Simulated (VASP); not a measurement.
# MgTiH4 (P4/mmm) in VASP: single point with PBEsol

Aim: the single point of MgTiH4 with PBEsol.

All numbers are computed with VASP 6.6.1; they aren't measurements. Logs are shortened: lines on timing, memory, paths and dates and some standing lists are left out, and cuts for length are marked.

### Step 1. The cell of the first run

The structure is tetragonal, space group P4/mmm (No. 123). Conventional cell: a = 3.149 Å, b = 3.149 Å, c = 4.698 Å, α = 90.00°, β = 90.00°, γ = 90.00°. Within 2.7 Å of Mg (site symmetry 4/mmm) lie 8 H at 2.01 Å. Within 2.6 Å of Ti (site symmetry 4/mmm) lie 8 H at 1.92 Å. Within 2.6 Å of H (site symmetry 2mm) lie 2 Ti at 1.92 Å and 2 Mg at 2.01 Å and 6 H at 2.21 to 2.48 Å.

### Step 2. Single point, PBEsol

File INCAR:

```
ALGO = Normal ; EDIFF = 1E-6
ENCUT = 520 ; GGA = PS
ISIF = 2 ; ISMEAR = 1
LASPH = T ; LCHARG = F
LREAL = F ; LWAVE = F
NBANDS = 18 ; NELM = 60
PREC = Accurate ; SIGMA = 0.1
```

File KPOINTS:

```
Automatic mesh
0
Gamma
  9 9 6
  0 0 0.5
```

File POSCAR:

```
MgTiH4
1.0
    3.1489780000      0.0000000000      0.0000000000
    0.0000000000      3.1489780000      0.0000000000
    0.0000000000      0.0000000000      4.6977190000
Mg Ti H
1 1 4
Direct
    0.5000000000      0.5000000000      0.5000000000
    0.0000000000      0.0000000000      0.0000000000
    0.0000000000      0.5000000000      0.7644800000
    0.5000000000      0.0000000000      0.7644800000
    0.0000000000      0.5000000000      0.2355200000
    0.5000000000      0.0000000000      0.2355200000
```

Potentials or basis: VASP PAW PBE potentials, release 64 (Mg, Ti_sv, H).

Launch:

```bash
> cat potpaw_PBE.64/Mg/POTCAR potpaw_PBE.64/Ti_sv/POTCAR potpaw_PBE.64/H/POTCAR > POTCAR
> mpirun -np 1 vasp_std > vasp.out
```

OUTCAR:

```text
EDIFF = 1E-6
   ENCUT = 520
   GGA = PS
   ISIF = 2
   ISMEAR = 1
   LASPH = T
   LREAL = F
   NELM = 60
   PREC = Accurate

 ion  position               nearest neighbor table
   1  0.500  0.500  0.500-   3 2.01   4 2.01   5 2.01   6 2.01   4 2.01   6 2.01   3 2.01   5 2.01
                             2 3.24   2 3.24   2 3.24   2 3.24   2 3.24   2 3.24   2 3.24   2 3.24
   2  0.000  0.000  0.000-   1 3.24   1 3.24   1 3.24   1 3.24   1 3.24   1 3.24   1 3.24   1 3.24

   3  0.000  0.500  0.764-   1 2.01   1 2.01
   4  0.500  0.000  0.764-   1 2.01   1 2.01
   5  0.000  0.500  0.236-   1 2.01   1 2.01
   6  0.500  0.000  0.236-   1 2.01   1 2.01

  LATTYP: Found a simple tetragonal cell.
 ALAT       =     3.1489780000
 C/A-ratio  =     1.4918233789

  Lattice vectors:

 A1 = (   3.1489780000,   0.0000000000,   0.0000000000)
 A2 = (   0.0000000000,   3.1489780000,   0.0000000000)
 A3 = (   0.0000000000,   0.0000000000,   4.6977190000)

Analysis of symmetry for initial positions (statically):
=====================================================================
 Subroutine PRICEL returns:
 Original cell was already a primitive cell.

 Routine SETGRP: Setting up the symmetry group for a
 simple tetragonal supercell.

 Subroutine GETGRP returns: Found 16 space group operations
 (whereof 16 operations were pure point group operations)
 out of a pool of 16 trial point group operations.

The static configuration has the point symmetry D_4h.

Analysis of symmetry for dynamics (positions and initial velocities):
=====================================================================
 Subroutine PRICEL returns:
 Original cell was already a primitive cell.

 Routine SETGRP: Setting up the symmetry group for a
 simple tetragonal supercell.

 Subroutine GETGRP returns: Found 16 space group operations
 (whereof 16 operations were pure point group operations)
 out of a pool of 16 trial point group operations.

The dynamic configuration has the point symmetry D_4h.

 Subroutine INISYM returns: Found 16 space group operations
 (whereof 16 operations are pure point group operations),
 and found     1 'primitive' translations

----------------------------------------------------------------------------------------

                                     Primitive cell

  volume of cell :      46.5829

  direct lattice vectors                    reciprocal lattice vectors
     3.148978000  0.000000000  0.000000000     0.317563349  0.000000000  0.000000000
     0.000000000  3.148978000  0.000000000     0.000000000  0.317563349  0.000000000
     0.000000000  0.000000000  4.697719000     0.000000000  0.000000000  0.212869267

  length of vectors
     3.148978000  3.148978000  4.697719000     0.317563349  0.317563349  0.212869267

  position of ions in fractional coordinates (direct lattice)
     0.500000000  0.500000000  0.500000000
     0.000000000  0.000000000  0.000000000
     0.000000000  0.500000000  0.764480000
     0.500000000  0.000000000  0.764480000
     0.000000000  0.500000000  0.235520000
     0.500000000  0.000000000  0.235520000

  ion indices of the primitive-cell ions
   primitive index   ion index
                 1           1
                 2           2
                 3           3
                 4           4
                 5           5
                 6           6

----------------------------------------------------------------------------------------

 KPOINTS: Automatic mesh

Automatic generation of k-mesh.
 Grid dimensions read from file:
 generate k-points for:    9    9    6

 Generating k-lattice:

  Cartesian coordinates                     Fractional coordinates (reciprocal lattice)
     0.035284817  0.000000000  0.000000000     0.111111111  0.000000000  0.000000000
     0.000000000  0.035284817  0.000000000     0.000000000  0.111111111  0.000000000
     0.000000000  0.000000000  0.035478211     0.000000000  0.000000000  0.166666667

  Length of vectors
     0.035284817  0.035284817  0.035478211

  Shift w.r.t. Gamma in fractional coordinates (k-lattice)
     0.000000000  0.000000000  0.500000000

 Subroutine IBZKPT returns following result:
 ===========================================

 Found     45 irreducible k-points:

 Following reciprocal coordinates:
            Coordinates               Weight
  0.000000  0.000000  0.083333      2.000000
  0.111111  0.000000  0.083333      8.000000
  0.222222  0.000000  0.083333      8.000000
  0.333333  0.000000  0.083333      8.000000
  0.444444  0.000000  0.083333      8.000000
  0.111111  0.111111  0.083333      8.000000
[... 16 lines left out ...]
  0.333333  0.111111  0.250000     16.000000
  0.444444  0.111111  0.250000     16.000000
 [... further k-points ...]
   k-points           NKPTS =     45   k-points in BZ     NKDIM =     45   number of bands    NBANDS=     18
   number of dos      NEDOS =    301   number of ions     NIONS =      6
   total plane-waves  NPLWV =  20736
   dimension x,y,z NGX =    24 NGY =   24 NGZ =   36
   dimension x,y,z NGXF=    48 NGYF=   48 NGZF=   72
   ions per type =               1   1   4
   NGX,Y,Z   is equivalent  to a cutoff of  12.67, 12.67, 12.74 a.u.
   NGXF,Y,Z  is equivalent  to a cutoff of  25.34, 25.34, 25.48 a.u.
 SYSTEM =  unknown system
   PREC   = accura    normal or accurate (medium, high low for compatibility)
   ISTART =      0    job   : 0-new  1-cont  2-samecut
   ICHARG =      2    charge: 1-file 2-atom 10-const
   ISPIN  =      1    spin polarized calculation?
   LNONCOLLINEAR =      F non collinear calculations
   LSORBIT =      F    spin-orbit coupling
   LASPH  =      T    aspherical Exc in radial PAW
   ENCUT  =  520.0 eV  38.22 Ry    6.18 a.u.   5.86  5.86  8.73*2*pi/ulx,y,z
   NELM   =     60;   NELMIN=  2; NELMDL= -5     # of ELM steps
   EDIFF  = 0.1E-05   stopping-criterion for ELM
   LREAL  =      F    real-space projection
   EDIFFG = 0.1E-04   stopping-criterion for IOM
   NSW    =      0    number of steps for IOM
   IBRION =     -1    ionic relax: 0-MD 1-quasi-New 2-CG
   NFREE  =      0    steps in history (QN), initial steepest desc. (CG)
   ISIF   =      2    stress and relaxation
   ISYM   =      2    0-nonsym 1-usesym 2-fastsym
   POTIM  = 0.5000    time-step for ionic-motion
   TEBEG  =    0.0;   TEEND  =   0.0 temperature during run
   PSTRESS=    0.0 pullay stress
   NELECT =      18.0000    total number of electrons
   NUPDOWN=      -1.0000    fix difference up-down
   EMIN   =  10.00;   EMAX   =-10.00  energy-range for DOS
   EFERMI =   0.00;   METHOD = LEGACY
   ISMEAR =     1;   SIGMA  =   0.10  broadening in eV -4-tet -1-fermi 0-gaus
   EFERMI_NEDOS =   21; number of points for ismear=-14 and -15
   IALGO  =     38    algorithm
   IMIX   =      4    mixing-type and parameters
     AMIX     =   0.40;   BMIX     =  1.00
     AMIX_MAG =   1.60;   BMIX_MAG =  1.00
  volume/ion in A,a.u.               =       7.76        52.39
  Fermi-wavevector in a.u.,A,eV,Ry     =   1.192404  2.253318 19.345148  1.421828
  Thomas-Fermi vector in A             =   2.328443
   LORBIT       =      0    0 simple, 1 ext, 2 COOP (PROOUT), +10 PAW based schemes
   GGA     = PS    functional components
   LHFCALC =     F    Hartree Fock is set to
   AEXX    =    0.0000 exact exchange contribution
   IVDW    =     0    specifies the selected vdW correction
   LEPSILON=     F    determine dielectric tensor
   LRPA    =     F    only Hartree local field effects (RPA)
 non-spin polarized calculation
 Methfessel and Paxton  Order N= 1 SIGMA  =   0.10
  energy-cutoff  :      520.00
  volume of cell :       46.58
 maximum number of plane-waves:      1277
 NGX is ok and might be reduce to    24
   NGX = 11   NGY = 11   NGZ = 17

 number of electron      17.9999993 magnetization

 Free energy of the ion-electron system (eV)
  ---------------------------------------------------
  ext. energy  EPLUGINS =         0.00000000
  ---------------------------------------------------
  free energy    TOTEN  =       -25.21980904 eV

  energy without entropy =      -25.21851685  energy(sigma->0) =      -25.21937831

 E-fermi :   5.2555     XC(G=0): -10.5268

 val. band max:        5.2393784852   @ k =   0.4444   0.2222   0.2500
 cond. band min:       5.3065049531   @ k =   0.4444   0.3333   0.2500
 fundamental gap:      0.0671264679
 Fermi energy:         5.2555035297

 k-point     1 :       0.0000    0.0000    0.0833
  band No.  band energies     occupation
      1     -51.7045      2.00000
      2     -28.0333      2.00000
      3     -28.0201      2.00000
      4     -28.0201      2.00000
      5      -5.1678      2.00000
      6      -0.8945      2.00000
[... 10 lines left out ...]
     17      16.5303      0.00000
     18      17.9635      0.00000

 k-point     2 :       0.1111    0.0000    0.0833
  band No.  band energies     occupation
      1     -51.7024      2.00000
      2     -28.0441      2.00000
      3     -28.0297      2.00000
      4     -28.0183      2.00000
      5      -4.9827      2.00000
      6      -0.8244      2.00000
[... 10 lines left out ...]
     17      16.5213      0.00000
     18      17.4649      0.00000

 k-point     3 :       0.2222    0.0000    0.0833
  band No.  band energies     occupation
      1     -51.6970      2.00000
      2     -28.1047      2.00000
      3     -28.0207      2.00000
      4     -28.0139      2.00000
      5      -4.4432      2.00000
      6      -0.6288      2.00000
[... 10 lines left out ...]
     17      14.7775      0.00000
     18      16.3799      0.00000

 k-point     4 :       0.3333    0.0000    0.0833
  band No.  band energies     occupation
      1     -51.6910      2.00000
      2     -28.1729      2.00000
      3     -28.0104      2.00000
      4     -28.0090      2.00000
      5      -3.5945      2.00000
      6      -0.4014      2.00000
[... 375 lines left out ...]
      4     -28.0182      2.00000
      5      -3.9236      2.00000
      6      -1.3525      2.00000
[... 10 lines left out ...]
     17      15.0608      0.00000
     18      15.5349      0.00000

 k-point    23 :       0.3333    0.1111    0.2500
  band No.  band energies     occupation
      1     -51.6889      2.00000
      2     -28.1704      2.00000
      3     -28.0324      2.00000
      4     -28.0078      2.00000
      5      -3.1169      2.00000
      6      -0.9107      2.00000
[... 10 lines left out ...]
     17      14.5055      0.00000
     18      14.9716      0.00000

 k-point    24 :       0.4444    0.1111    0.2500
  band No.  band energies     occupation
      1     -51.6850      2.00000
      2     -28.2143      2.00000
      3     -28.0289      2.00000
      4     -28.0011      2.00000
      5      -2.1040      2.00000
      6      -1.0636      2.00000
[... 10 lines left out ...]
     17      13.6557      0.00000
     18      14.1347      0.00000

 [... further k-points ...]
[... 5 lines left out ...]
  --------------------------------------------------------------------------------------
  -------------------------------------------------------------------------------------
  Total       -0.7422122     -0.7422122     -0.9581479      0.0000000     -0.0000000      0.0000000
  in kB      -25.5277395    -25.5277395    -32.9546617      0.0000000     -0.0000000      0.0000000
  external PRESSURE =     -28.0033802 kB  Pullay stress =       0.0000000 kB

 VOLUME and BASIS-vectors are now :
 -----------------------------------------------------------------------------
  energy-cutoff  :      520.00
  volume of cell :       46.58
      direct lattice vectors                 reciprocal lattice vectors
     3.148978000  0.000000000  0.000000000     0.317563349  0.000000000  0.000000000
     0.000000000  3.148978000  0.000000000     0.000000000  0.317563349  0.000000000
     0.000000000  0.000000000  4.697719000     0.000000000  0.000000000  0.212869267

 POSITION                                       TOTAL-FORCE (eV/Angst)
 -----------------------------------------------------------------------------------
      1.57449      1.57449      2.34886         0.000000      0.000000     -0.000000
      0.00000      0.00000      0.00000         0.000000      0.000000     -0.000000
      0.00000      1.57449      3.59131         0.000000      0.000000      0.092241
      1.57449      0.00000      3.59131         0.000000     -0.000000      0.092241
      0.00000      1.57449      1.10641        -0.000000      0.000000     -0.092241
      1.57449      0.00000      1.10641         0.000000     -0.000000     -0.092241
 -----------------------------------------------------------------------------------
    total drift:                                0.000000      0.000000      0.000000

  FREE ENERGIE OF THE ION-ELECTRON SYSTEM (eV)
  ---------------------------------------------------
  free  energy   TOTEN  =       -25.2198090368 eV

  energy  without entropy=      -25.2185168514  energy(sigma->0) =      -25.21937831
```

Wall time 25 s (1 thread of Intel Xeon Platinum 8259CL at 2.50GHz (Skylake/Cascade Lake), shared host); peak memory 0.18 GiB.

Results:

```yaml
Free_energy: -25.2198 eV
Pressure: -2.8 GPa
Largest_force: 0.092 eV/Å
Band_gap_on_the_k_mesh: zero (bands 9 and 10 overlap by 1.42 eV)
```

Forces in eV/Å, atoms in the order of the input:
```
Mg   0.000  0.000  0.000
Ti   0.000  0.000  0.000
H    0.000  0.000  0.092
H    0.000  0.000  0.092
H    0.000  0.000 -0.092
H    0.000  0.000 -0.092
```

Stress tensor (GPa, compression positive):
```
-2.55  0.00  0.00
 0.00 -2.55  0.00
 0.00  0.00 -3.30
```

Caveat: the PAW data sets were made with another functional, which shifts forces and pressure a little.
